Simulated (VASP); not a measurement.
# Lattice of HfTe3 across functionals, part 3 of 4

Aim: relax HfTe3 with several functionals, and compare the cells. The start is a computed cell from the Materials Project.

VASP 6.6.1, plane waves and PAW; the level of theory is named at each step.

So far. Step 2 (Relaxation with LDA): It ends with a largest force of 0.008 eV/Å and a pressure of 0.02 GPa. The conventional cell has a = 5.865, b = 3.727 and c = 9.973 Å. Step 3 (Relaxation with PBEsol): It ends at 27.70 Å³/atom, -9.4 % from the start, with 0.01 GPa left. The conventional cell has a = 5.900, b = 3.739 and c = 10.112 Å.

### Step 4. Relaxation with r2SCAN

This step: r2SCAN; plane waves and PAW (Hf_pv, Te) (VASP 6.6.1).

r2SCAN adds the kinetic-energy density, costs more than a GGA and is run with LASPH.

The input, INCAR:

```
SYSTEM = HfTe3
PREC = Accurate
ENCUT = 520
EDIFF = 1E-06
NELM = 100
ISMEAR = -1
SIGMA = 0.05
LREAL = .FALSE.
ALGO = Normal
METAGGA = R2SCAN
LASPH = .TRUE.
NBANDS = 36
LORBIT = 11
LWAVE = .FALSE.
LCHARG = .FALSE.
KPAR = 8
IBRION = 2
NSW = 60
ISIF = 3
EDIFFG = -0.01
```

The input, POSCAR:

```
HfTe3
1.0
    5.9467529013      0.0000000000      0.0000000000
    0.0000000000      3.9845076400      0.0000000000
   -1.4191061618      0.0000000000     10.3215976406
Hf Te
2 6
Direct
    0.2872549200      0.7500000000      0.1590253700
    0.7127450800      0.2500000000      0.8409746300
    0.4386488800      0.7500000000      0.6799736000
    0.5613511200      0.2500000000      0.3200264000
    0.7626237900      0.7500000000      0.0495296300
    0.2373762100      0.2500000000      0.9504703700
    0.9023559000      0.7500000000      0.6733292700
    0.0976441000      0.2500000000      0.3266707300
```

The input, KPOINTS:

```
Automatic mesh
0
Gamma
4 6 3
0 0 0
```

PAW data sets: Hf_pv and Te (PBE family, release 64).

Command:

```sh
mpirun -np 8 vasp_std
```

What it wrote:

```text
[banner, memory and clock lines left out]
running    8 mpi-ranks, on    1 nodes
[...]
[... a notice as in an earlier step ...]

 [... a notice as in an earlier step ...]

 LDA part: xc-table for (None), standard interpolation
 POSCAR, INCAR and KPOINTS ok, starting setup
[...]
entering main loop
       N       E                     dE             d eps       ncg     rms          rms(c)
DAV:   1     0.804632772477E+02    0.80463E+02   -0.25115E+04  2168   0.136E+03
DAV:   2    -0.234694359075E+03   -0.31516E+03   -0.30675E+03  2468   0.264E+02
DAV:   3    -0.259386138469E+03   -0.24692E+02   -0.24201E+02  2464   0.602E+01
DAV:   4    -0.260097807732E+03   -0.71167E+00   -0.70743E+00  2688   0.113E+01
[...]
DAV:  13    -0.248514771101E+03    0.11091E-04   -0.49060E-05  2672   0.247E-02    0.459E-02
DAV:  14    -0.248514772897E+03   -0.17957E-05   -0.98372E-06  2496   0.124E-02    0.325E-02
DAV:  15    -0.248514772512E+03    0.38466E-06   -0.19970E-06  1784   0.625E-03
[...]
6 F= -.24855458E+03 E0= -.24853899E+03  d E =-.321607E-02
   7 F= -.24855461E+03 E0= -.24853897E+03  d E =-.324596E-02
   8 F= -.24855581E+03 E0= -.24854011E+03  d E =-.120300E-02
   9 F= -.24855607E+03 E0= -.24854031E+03  d E =-.145719E-02
  10 F= -.24855623E+03 E0= -.24854042E+03  d E =-.165537E-03
  11 F= -.24855623E+03 E0= -.24854041E+03  d E =-.165495E-03
  12 F= -.24855638E+03 E0= -.24854055E+03  d E =-.149578E-03
  13 F= -.24855653E+03 E0= -.24854068E+03  d E =-.292664E-03
  14 F= -.24855654E+03 E0= -.24854070E+03  d E =-.304038E-03
  15 F= -.24855667E+03 E0= -.24854081E+03  d E =-.129545E-03
  16 F= -.24855685E+03 E0= -.24854094E+03  d E =-.312416E-03
  17 F= -.24855693E+03 E0= -.24854105E+03  d E =-.844309E-04
  18 F= -.24855703E+03 E0= -.24854118E+03  d E =-.181820E-03
  19 F= -.24855711E+03 E0= -.24854128E+03  d E =-.766510E-04
  20 F= -.24855716E+03 E0= -.24854139E+03  d E =-.131262E-03
  21 F= -.24855719E+03 E0= -.24854142E+03  d E =-.290990E-04
  22 F= -.24855721E+03 E0= -.24854144E+03  d E =-.466788E-04
  23 F= -.24855723E+03 E0= -.24854146E+03  d E =-.161576E-04
 trial-energy change:   -0.000016  1 .order   -0.000016   -0.000020   -0.000013
 step:   1.0671(harm=  1.0671)  dis= 0.00059  next Energy=  -248.557239 (dE=-0.290E-04)
 reached required accuracy - stopping structural energy minimisation
```

It took 17 min on 8 MPI ranks of AMD EPYC 9R45, shared host; peak memory 4.2 GiB.

OUTCAR, selected parts (step 4):

```text
  Total       -0.0297803      0.0256822      0.0264382      0.0000000      0.0000000     -0.0007646
  in kB       -0.1980172      0.1707674      0.1757943      0.0000000      0.0000000     -0.0050838
  external PRESSURE =       0.0495149 kB  Pullay stress =       0.0000000 kB

 POSITION                                       TOTAL-FORCE (eV/Angst)
 -----------------------------------------------------------------------------------
      1.49271      2.94121      1.67374         0.001432     -0.000000      0.008992
      3.06180      0.98040      8.57622        -0.001432      0.000000     -0.008992
      1.62934      2.94121      6.94480         0.001821      0.000000     -0.001429
      2.92517      0.98040      3.30516        -0.001821      0.000000      0.001429
      4.50055      2.94121      0.52680         0.001672      0.000000     -0.001417
      0.05396      0.98040      9.72317        -0.001672      0.000000      0.001417
      4.46680      2.94121      6.90140         0.004365      0.000000     -0.002345
      0.08771      0.98040      3.34856        -0.004365      0.000000      0.002345
 -----------------------------------------------------------------------------------
    total drift:                                0.000000     -0.000000      0.000000

  FREE ENERGIE OF THE ION-ELECTRON SYSTEM (eV)
  ---------------------------------------------------
  free  energy   TOTEN  =      -248.5572257450 eV

  energy  without entropy=     -248.5256873287  energy(sigma->0) =     -248.54145654

[... 2 parts as in an earlier step ...]

[... 2 further parts left out ...]
[key lines of the parts left out:]
E-fermi :   5.5138
```

The bonds form layers, held to each other by dispersion, which r2SCAN holds only at short range, so the spacing between them may come out too wide.

The steps of the relaxation (22 of 23):

| step | energy less that of the first step (eV) | largest force (eV/Å) | pressure (GPa) | volume (Å³) |
| --- | --- | --- | --- | --- |
| 1 | 0.0000 | 0.2787 | 0.04 | 244.57 |
| 2 | -0.0281 | 0.2352 | -0.32 | 244.83 |
| 3 | -0.0289 | 0.2219 | -0.38 | 244.88 |
| 4 | -0.0362 | 0.1429 | 0.29 | 242.31 |
| 5 | -0.0366 | 0.1143 | 0.16 | 242.77 |
| 6 | -0.0398 | 0.0661 | -0.09 | 243.18 |
| 7 | -0.0398 | 0.0617 | -0.11 | 243.22 |
| 8 | -0.0410 | 0.0362 | -0.03 | 242.55 |
| 9 | -0.0413 | 0.0278 | 0.03 | 242.10 |
| 10 | -0.0415 | 0.0276 | -0.04 | 242.19 |
| 11 | -0.0415 | 0.0288 | -0.05 | 242.20 |
| 13 | -0.0418 | 0.0308 | 0.06 | 241.58 |
| 14 | -0.0418 | 0.0294 | 0.04 | 241.67 |
| 15 | -0.0419 | 0.0245 | 0.03 | 241.66 |
| 16 | -0.0421 | 0.0270 | -0.01 | 241.61 |
| 17 | -0.0422 | 0.0179 | -0.01 | 241.54 |
| 18 | -0.0423 | 0.0129 | -0.01 | 241.36 |
| 19 | -0.0423 | 0.0124 | 0.00 | 241.22 |
| 20 | -0.0424 | 0.0148 | 0.05 | 240.91 |
| 21 | -0.0424 | 0.0138 | 0.04 | 240.92 |
| 22 | -0.0424 | 0.0121 | 0.01 | 240.94 |
| 23 | -0.0425 | 0.0091 | 0.01 | 240.96 |

```csv
cell as run,before,after,change
a (Å),5.947,5.992,+0.8 %
b (Å),3.985,3.922,-1.6 %
c (Å),10.419,10.355,-0.6 %
β (°),97.83,98.03,+0.2 %
volume (Å³/atom),30.57,30.12,-1.5 %
```

The atoms that moved most (Å, as changes of fractional coordinates times the final cell):

```
atom      dx     dy      dz  length
 Hf1   0.000  0.000   0.044   0.044
 Hf2   0.000  0.000  -0.044   0.044
 Te3  -0.021  0.000  -0.026   0.034
 Te4   0.021  0.000   0.026   0.034
 Te7   0.028  0.000   0.001   0.028
 Te8  -0.028  0.000  -0.001   0.028
 Te6  -0.002  0.000  -0.022   0.022
 Te5   0.002  0.000   0.022   0.022
```

The relaxed structure:

```
Hf Te
1.0
     5.99243    0.00000   -0.00456
     0.00000    3.92162    0.00000
    -1.43791    0.00000   10.25452
Hf Te
2 6
Direct
  0.28830 0.75000 0.16335
  0.71170 0.25000 0.83665
  0.43445 0.75000 0.67744
  0.56555 0.25000 0.32256
  0.76345 0.75000 0.05171
  0.23655 0.25000 0.94829
  0.90700 0.75000 0.67341
  0.09300 0.25000 0.32659
```

It ends at 30.12 Å³/atom, -1.5 % from the start, with 0.00 GPa left. The conventional cell has a = 5.992, b = 3.922 and c = 10.355 Å.

### Step 5. Relaxation with r2SCAN + rVV10

This step: r2SCAN with rVV10; plane waves and PAW (Hf_pv, Te) (VASP 6.6.1).

LUSE_VDW switches on a nonlocal correlation term for dispersion.

Changes to INCAR since step 4:

```diff
@@ -10,2 +10,6 @@
 METAGGA = R2SCAN
+LUSE_VDW = .TRUE.
+IVDW_NL = 2
+BPARAM = 11.95
+CPARAM = 0.0093
 LASPH = .TRUE.
```

POSCAR is that of step 4.

KPOINTS is that of step 4.

Command:

```sh
mpirun -np 8 vasp_std
```

What it wrote:

```text
[banner, memory and clock lines left out]
running    8 mpi-ranks, on    1 nodes
[...]
[... a notice as in an earlier step ...]

|                                                                             |
|               ----> ADVICE to this user running VASP <----                  |
|                                                                             |
|     You have switched on vdW-DFT.                                           |
|     This routine was written and supplied by Jiri Klimes. We recommend      |
|     that you carefully read and cite the following publications:            |
|       J. Klimes, D.R. Bowler, A. Michelides                                 |
|          J. Phys.: Cond Matt. 22 022201 (2010)                              |
|       J. Klimes, D.R. Bowler, A. Michelides                                 |
|          Phys. Rev. B. 83, 195131 (2011)                                    |
|     and references therein.                                                 |
|                                                                             |

 [... a notice as in an earlier step ...]

 LDA part: xc-table for (None), standard interpolation
 POSCAR, INCAR and KPOINTS ok, starting setup
[...]
entering main loop
       N       E                     dE             d eps       ncg     rms          rms(c)
Total rVV10 correction in eV:      1.3392036    78.2973286
Total rVV10 correction in eV:      1.3392036    78.2973286
Total rVV10 correction in eV:      1.3392036    78.2973286
Total rVV10 correction in eV:      1.3392036    78.2973286
Total rVV10 correction in eV:      1.3392036    78.2973286
Total rVV10 correction in eV:      1.3392036    78.2973286
Total rVV10 correction in eV:      1.3392036    78.2973286
Total rVV10 correction in eV:      1.3392036    78.2973286
DAV:   1     0.811919453066E+02    0.81192E+02   -0.25097E+04  2160   0.136E+03
DAV:   2    -0.233400691344E+03   -0.31459E+03   -0.30613E+03  2468   0.264E+02
DAV:   3    -0.258057596840E+03   -0.24657E+02   -0.24167E+02  2456   0.601E+01
DAV:   4    -0.258769258001E+03   -0.71166E+00   -0.70674E+00  2672   0.113E+01
DAV:   5    -0.258790100045E+03   -0.20842E-01   -0.20811E-01  3000   0.192E+00    0.588E+01
Total rVV10 correction in eV:      1.3364244    78.2973284
Total rVV10 correction in eV:      1.3364244    78.2973284
Total rVV10 correction in eV:      1.3364244    78.2973284
Total rVV10 correction in eV:      1.3364244    78.2973284
Total rVV10 correction in eV:      1.3364244    78.2973284
Total rVV10 correction in eV:      1.3364244    78.2973284
Total rVV10 correction in eV:      1.3364244    78.2973284
Total rVV10 correction in eV:      1.3364244    78.2973284
DAV:   6    -0.247059621841E+03    0.11730E+02   -0.45390E+00  2608   0.105E+01    0.347E+01
[...]
Total rVV10 correction in eV:      1.3563769    78.2973284
Total rVV10 correction in eV:      1.3563769    78.2973284
Total rVV10 correction in eV:      1.3563769    78.2973284
Total rVV10 correction in eV:      1.3563769    78.2973284
Total rVV10 correction in eV:      1.3563769    78.2973284
Total rVV10 correction in eV:      1.3563769    78.2973284
Total rVV10 correction in eV:      1.3563769    78.2973284
Total rVV10 correction in eV:      1.3563769    78.2973284
DAV:  14    -0.247155056177E+03   -0.12249E-05   -0.90517E-06  2456   0.116E-02    0.307E-02
Total rVV10 correction in eV:      1.3564263    78.2973284
Total rVV10 correction in eV:      1.3564263    78.2973284
Total rVV10 correction in eV:      1.3564263    78.2973284
Total rVV10 correction in eV:      1.3564263    78.2973284
Total rVV10 correction in eV:      1.3564263    78.2973284
Total rVV10 correction in eV:      1.3564263    78.2973284
Total rVV10 correction in eV:      1.3564263    78.2973284
Total rVV10 correction in eV:      1.3564263    78.2973284
DAV:  15    -0.247155056094E+03    0.83498E-07   -0.15749E-06  1760   0.596E-03
Total rVV10 correction in eV:      1.3564247    78.2973284
Total rVV10 correction in eV:      1.3564247    78.2973284
Total rVV10 correction in eV:      1.3564247    78.2973284
Total rVV10 correction in eV:      1.3564247    78.2973284
Total rVV10 correction in eV:      1.3564247    78.2973284
Total rVV10 correction in eV:      1.3564247    78.2973284
Total rVV10 correction in eV:      1.3564247    78.2973284
Total rVV10 correction in eV:      1.3564247    78.2973284
Total rVV10 correction in eV:      1.3564207    78.2973284
Total rVV10 correction in eV:      1.3564207    78.2973284
Total rVV10 correction in eV:      1.3564207    78.2973284
Total rVV10 correction in eV:      1.3564207    78.2973284
Total rVV10 correction in eV:      1.3564207    78.2973284
Total rVV10 correction in eV:      1.3564207    78.2973284
Total rVV10 correction in eV:      1.3564207    78.2973284
Total rVV10 correction in eV:      1.3564207    78.2973284
   1 F= -.24715506E+03 E0= -.24713873E+03  d E =-.247155E+03
[... from here on, the cycles between the ionic steps are left out ...]
   2 F= -.24720006E+03 E0= -.24718474E+03  d E =-.450038E-01
   3 F= -.24720122E+03 E0= -.24718608E+03  d E =-.461654E-01
   4 F= -.24721973E+03 E0= -.24720408E+03  d E =-.185111E-01
   5 F= -.24722046E+03 E0= -.24720475E+03  d E =-.192357E-01
   6 F= -.24722914E+03 E0= -.24721369E+03  d E =-.868419E-02
   7 F= -.24722917E+03 E0= -.24721370E+03  d E =-.871576E-02
   8 F= -.24723442E+03 E0= -.24721881E+03  d E =-.524456E-02
   9 F= -.24723573E+03 E0= -.24721985E+03  d E =-.655468E-02
  10 F= -.24724058E+03 E0= -.24722469E+03  d E =-.485260E-02
  11 F= -.24724187E+03 E0= -.24722594E+03  d E =-.614018E-02
  12 F= -.24724566E+03 E0= -.24722966E+03  d E =-.379426E-02
  13 F= -.24724846E+03 E0= -.24723233E+03  d E =-.659585E-02
  14 F= -.24725031E+03 E0= -.24723442E+03  d E =-.184621E-02
  15 F= -.24725031E+03 E0= -.24723442E+03  d E =-.184627E-02
  16 F= -.24725072E+03 E0= -.24723498E+03  d E =-.414269E-03
  17 F= -.24725090E+03 E0= -.24723531E+03  d E =-.592840E-03
  18 F= -.24725092E+03 E0= -.24723536E+03  d E =-.605135E-03
[...]
hard stop encountered!  aborting job ...
[...]
|     The electronic self-consistency was not achieved in the given           |
[...]
soft stop encountered!  aborting job ...
  19 F= -.24725116E+03 E0= -.24723586E+03  d E =-.305937E-01
 deleting file STOPCAR
```

Wall time 30 min (8 MPI ranks); peak memory 7.4 GiB.

The run was stopped at its time limit, by a STOPCAR file.

By then 18 ionic steps had been finished.

More ranks or a longer limit would be the way on, or going on from the last geometry.

### Step 6. Relaxation with vdW-DF-cx

This step: vdW-DF-cx; plane waves and PAW (Hf_pv, Te) (VASP 6.6.1).

vdW-DF-cx takes its exchange from the same plasmon model as its correlation.

Changes to INCAR since step 5:

```diff
@@ -9,7 +9,5 @@
 ALGO = Normal
-METAGGA = R2SCAN
+GGA = CX
+AGGAC = 0
 LUSE_VDW = .TRUE.
-IVDW_NL = 2
-BPARAM = 11.95
-CPARAM = 0.0093
 LASPH = .TRUE.
```

POSCAR is that of step 5.

KPOINTS is that of step 5.

Command:

```sh
mpirun -np 8 vasp_std
```

What it wrote:

```text
[banner, memory and clock lines left out]
running    8 mpi-ranks, on    1 nodes
[...]
[... a notice as in an earlier step ...]

 [... a notice as in an earlier step ...]

 [... a notice as in an earlier step ...]

 LDA part: xc-table for (Slater+PW92), standard interpolation
 POSCAR, INCAR and KPOINTS ok, starting setup
[...]
entering main loop
       N       E                     dE             d eps       ncg     rms          rms(c)
DAV:   1     0.300040642813E+03    0.30004E+03   -0.24350E+04  2184   0.131E+03
DAV:   2    -0.582197381441E+01   -0.30586E+03   -0.29768E+03  2492   0.255E+02
DAV:   3    -0.296782398359E+02   -0.23856E+02   -0.23395E+02  2460   0.582E+01
DAV:   4    -0.304049326331E+02   -0.72669E+00   -0.72285E+00  2856   0.112E+01
[...]
DAV:  14    -0.287585842683E+02    0.13765E-05   -0.18960E-05  2428   0.158E-02    0.212E-02
DAV:  15    -0.287585853203E+02   -0.10521E-05   -0.51303E-06  2376   0.789E-03    0.974E-03
DAV:  16    -0.287585852471E+02    0.73255E-07   -0.29304E-07  1328   0.251E-03
   1 F= -.28758585E+02 E0= -.28742047E+02  d E =-.287586E+02
[... from here on, the cycles between the ionic steps are left out ...]
   2 F= -.28897068E+02 E0= -.28880967E+02  d E =-.138483E+00
   3 F= -.28899841E+02 E0= -.28884201E+02  d E =-.141256E+00
   4 F= -.28966571E+02 E0= -.28952416E+02  d E =-.667301E-01
   5 F= -.28966660E+02 E0= -.28952560E+02  d E =-.668190E-01
   6 F= -.28990556E+02 E0= -.28976862E+02  d E =-.238959E-01
   7 F= -.28990839E+02 E0= -.28977172E+02  d E =-.241784E-01
   8 F= -.29004488E+02 E0= -.28991015E+02  d E =-.136492E-01
   9 F= -.29023223E+02 E0= -.29012345E+02  d E =-.323843E-01
  10 F= -.29031065E+02 E0= -.29020702E+02  d E =-.784246E-02
  11 F= -.29037638E+02 E0= -.29027652E+02  d E =-.144155E-01
  12 F= -.29042813E+02 E0= -.29032825E+02  d E =-.517437E-02
  13 F= -.29049929E+02 E0= -.29039620E+02  d E =-.122907E-01
  14 F= -.29052711E+02 E0= -.29042009E+02  d E =-.278179E-02
  15 F= -.29055523E+02 E0= -.29043519E+02  d E =-.559411E-02
  16 F= -.29057507E+02 E0= -.29045285E+02  d E =-.198410E-02
  17 F= -.29057676E+02 E0= -.29045332E+02  d E =-.215323E-02
  18 F= -.29058343E+02 E0= -.29045939E+02  d E =-.666324E-03
  19 F= -.29058343E+02 E0= -.29045938E+02  d E =-.666997E-03
  20 F= -.29059128E+02 E0= -.29046853E+02  d E =-.784490E-03
  21 F= -.29059460E+02 E0= -.29047377E+02  d E =-.111636E-02
[...]
soft stop encountered!  aborting job ...
  22 F= -.29059711E+02 E0= -.29048100E+02  d E =-.250849E-03
 trial-energy change:   -0.000251  1 .order   -0.000261   -0.000578    0.000055
 step:   1.1900(harm=  1.2013)  dis= 0.00497  next Energy=   -29.059713 (dE=-0.254E-03)
 deleting file STOPCAR
```

Elapsed: 30 min, on 8 MPI ranks; peak memory 8.2 GiB.

The run was stopped at its time limit, by a STOPCAR file.

By then 22 ionic steps had been finished.

More ranks or a longer limit would be the way on, or going on from the last geometry.

### Step 7. Relaxation with optB88-vdW

This step: optB88-vdW; plane waves and PAW (Hf_pv, Te) (VASP 6.6.1).

optB88-vdW pairs nonlocal correlation with a B88-type exchange refitted to the binding of molecular dimers.

Changes to INCAR since step 6:

```diff
@@ -9,5 +9,7 @@
 ALGO = Normal
-GGA = CX
+GGA = BO
 AGGAC = 0
 LUSE_VDW = .TRUE.
+PARAM1 = 0.1833333333
+PARAM2 = 0.22
 LASPH = .TRUE.
```

POSCAR is that of step 6.

KPOINTS is that of step 6.

Command:

```sh
mpirun -np 8 vasp_std
```

What it wrote:

```text
[... set-up lines as in an earlier step ...]
 entering main loop
       N       E                     dE             d eps       ncg     rms          rms(c)
DAV:   1     0.304604205256E+03    0.30460E+03   -0.24392E+04  2184   0.132E+03
DAV:   2    -0.368948238555E+01   -0.30829E+03   -0.30019E+03  2500   0.255E+02
DAV:   3    -0.277933412023E+02   -0.24104E+02   -0.23644E+02  2452   0.586E+01
DAV:   4    -0.285370413754E+02   -0.74370E+00   -0.73997E+00  2888   0.114E+01
[...]
DAV:  13    -0.268467705093E+02   -0.82851E-05   -0.26625E-05  2584   0.242E-02    0.389E-02
DAV:  14    -0.268467618955E+02    0.86138E-05   -0.31520E-05  2576   0.195E-02    0.241E-02
DAV:  15    -0.268467623644E+02   -0.46886E-06   -0.66151E-06  2544   0.918E-03
   1 F= -.26846762E+02 E0= -.26830042E+02  d E =-.268468E+02
[... from here on, the cycles between the ionic steps are left out ...]
   2 F= -.26910696E+02 E0= -.26893017E+02  d E =-.639336E-01
   3 F= -.26916006E+02 E0= -.26898715E+02  d E =-.692439E-01
   4 F= -.26954102E+02 E0= -.26937759E+02  d E =-.380957E-01
   5 F= -.26956463E+02 E0= -.26940794E+02  d E =-.404573E-01
   6 F= -.26969581E+02 E0= -.26954070E+02  d E =-.131176E-01
   7 F= -.26971049E+02 E0= -.26955522E+02  d E =-.145854E-01
   8 F= -.26976739E+02 E0= -.26960751E+02  d E =-.569046E-02
   9 F= -.26980017E+02 E0= -.26963465E+02  d E =-.896858E-02
  10 F= -.26983443E+02 E0= -.26966915E+02  d E =-.342539E-02
  11 F= -.26986645E+02 E0= -.26970471E+02  d E =-.662771E-02
  12 F= -.26990967E+02 E0= -.26975012E+02  d E =-.432149E-02
  13 F= -.26993320E+02 E0= -.26977656E+02  d E =-.667444E-02
  14 F= -.26994527E+02 E0= -.26978740E+02  d E =-.120786E-02
  15 F= -.26994681E+02 E0= -.26978824E+02  d E =-.136168E-02
  16 F= -.26995211E+02 E0= -.26979217E+02  d E =-.530228E-03
  17 F= -.26995817E+02 E0= -.26979535E+02  d E =-.113613E-02
  18 F= -.26996193E+02 E0= -.26979865E+02  d E =-.375510E-03
  19 F= -.26996417E+02 E0= -.26980036E+02  d E =-.600105E-03
  20 F= -.26996513E+02 E0= -.26980107E+02  d E =-.953461E-04
  21 F= -.26996590E+02 E0= -.26980136E+02  d E =-.172950E-03
  22 F= -.26996653E+02 E0= -.26980137E+02  d E =-.629156E-04
[...]
hard stop encountered!  aborting job ...
[...]
soft stop encountered!  aborting job ...
  23 F= -.26996705E+02 E0= -.26980153E+02  d E =-.331052E-01
 deleting file STOPCAR
```

Wall time 30 min (8 MPI ranks); peak memory 8.2 GiB.

The run was stopped at its time limit, by a STOPCAR file.

By then 22 ionic steps had been finished.

More ranks or a longer limit would be the way on, or going on from the last geometry.

(Part 3 of 4 ends here.)

[Lines on the potential files, build, host, timing and source positions are cut from VASP's logs without a mark.]

[Logs are printed without paths, hosts, clocks, repeated set-up lines and the standing remarks that a program may print on its own settings, such as how far it seeks lower states.]

[Hosts, paths, dates, database ids (printed as entryN), source tags and the programs' standing remarks are cut or masked in the printed files.]

[A measured line is paired with the nearest computed mode of its activity, which favours agreement.]

[In band tables of VASP the shares of atoms and orbitals are scaled to a sum of 1 inside the atoms' spheres.]
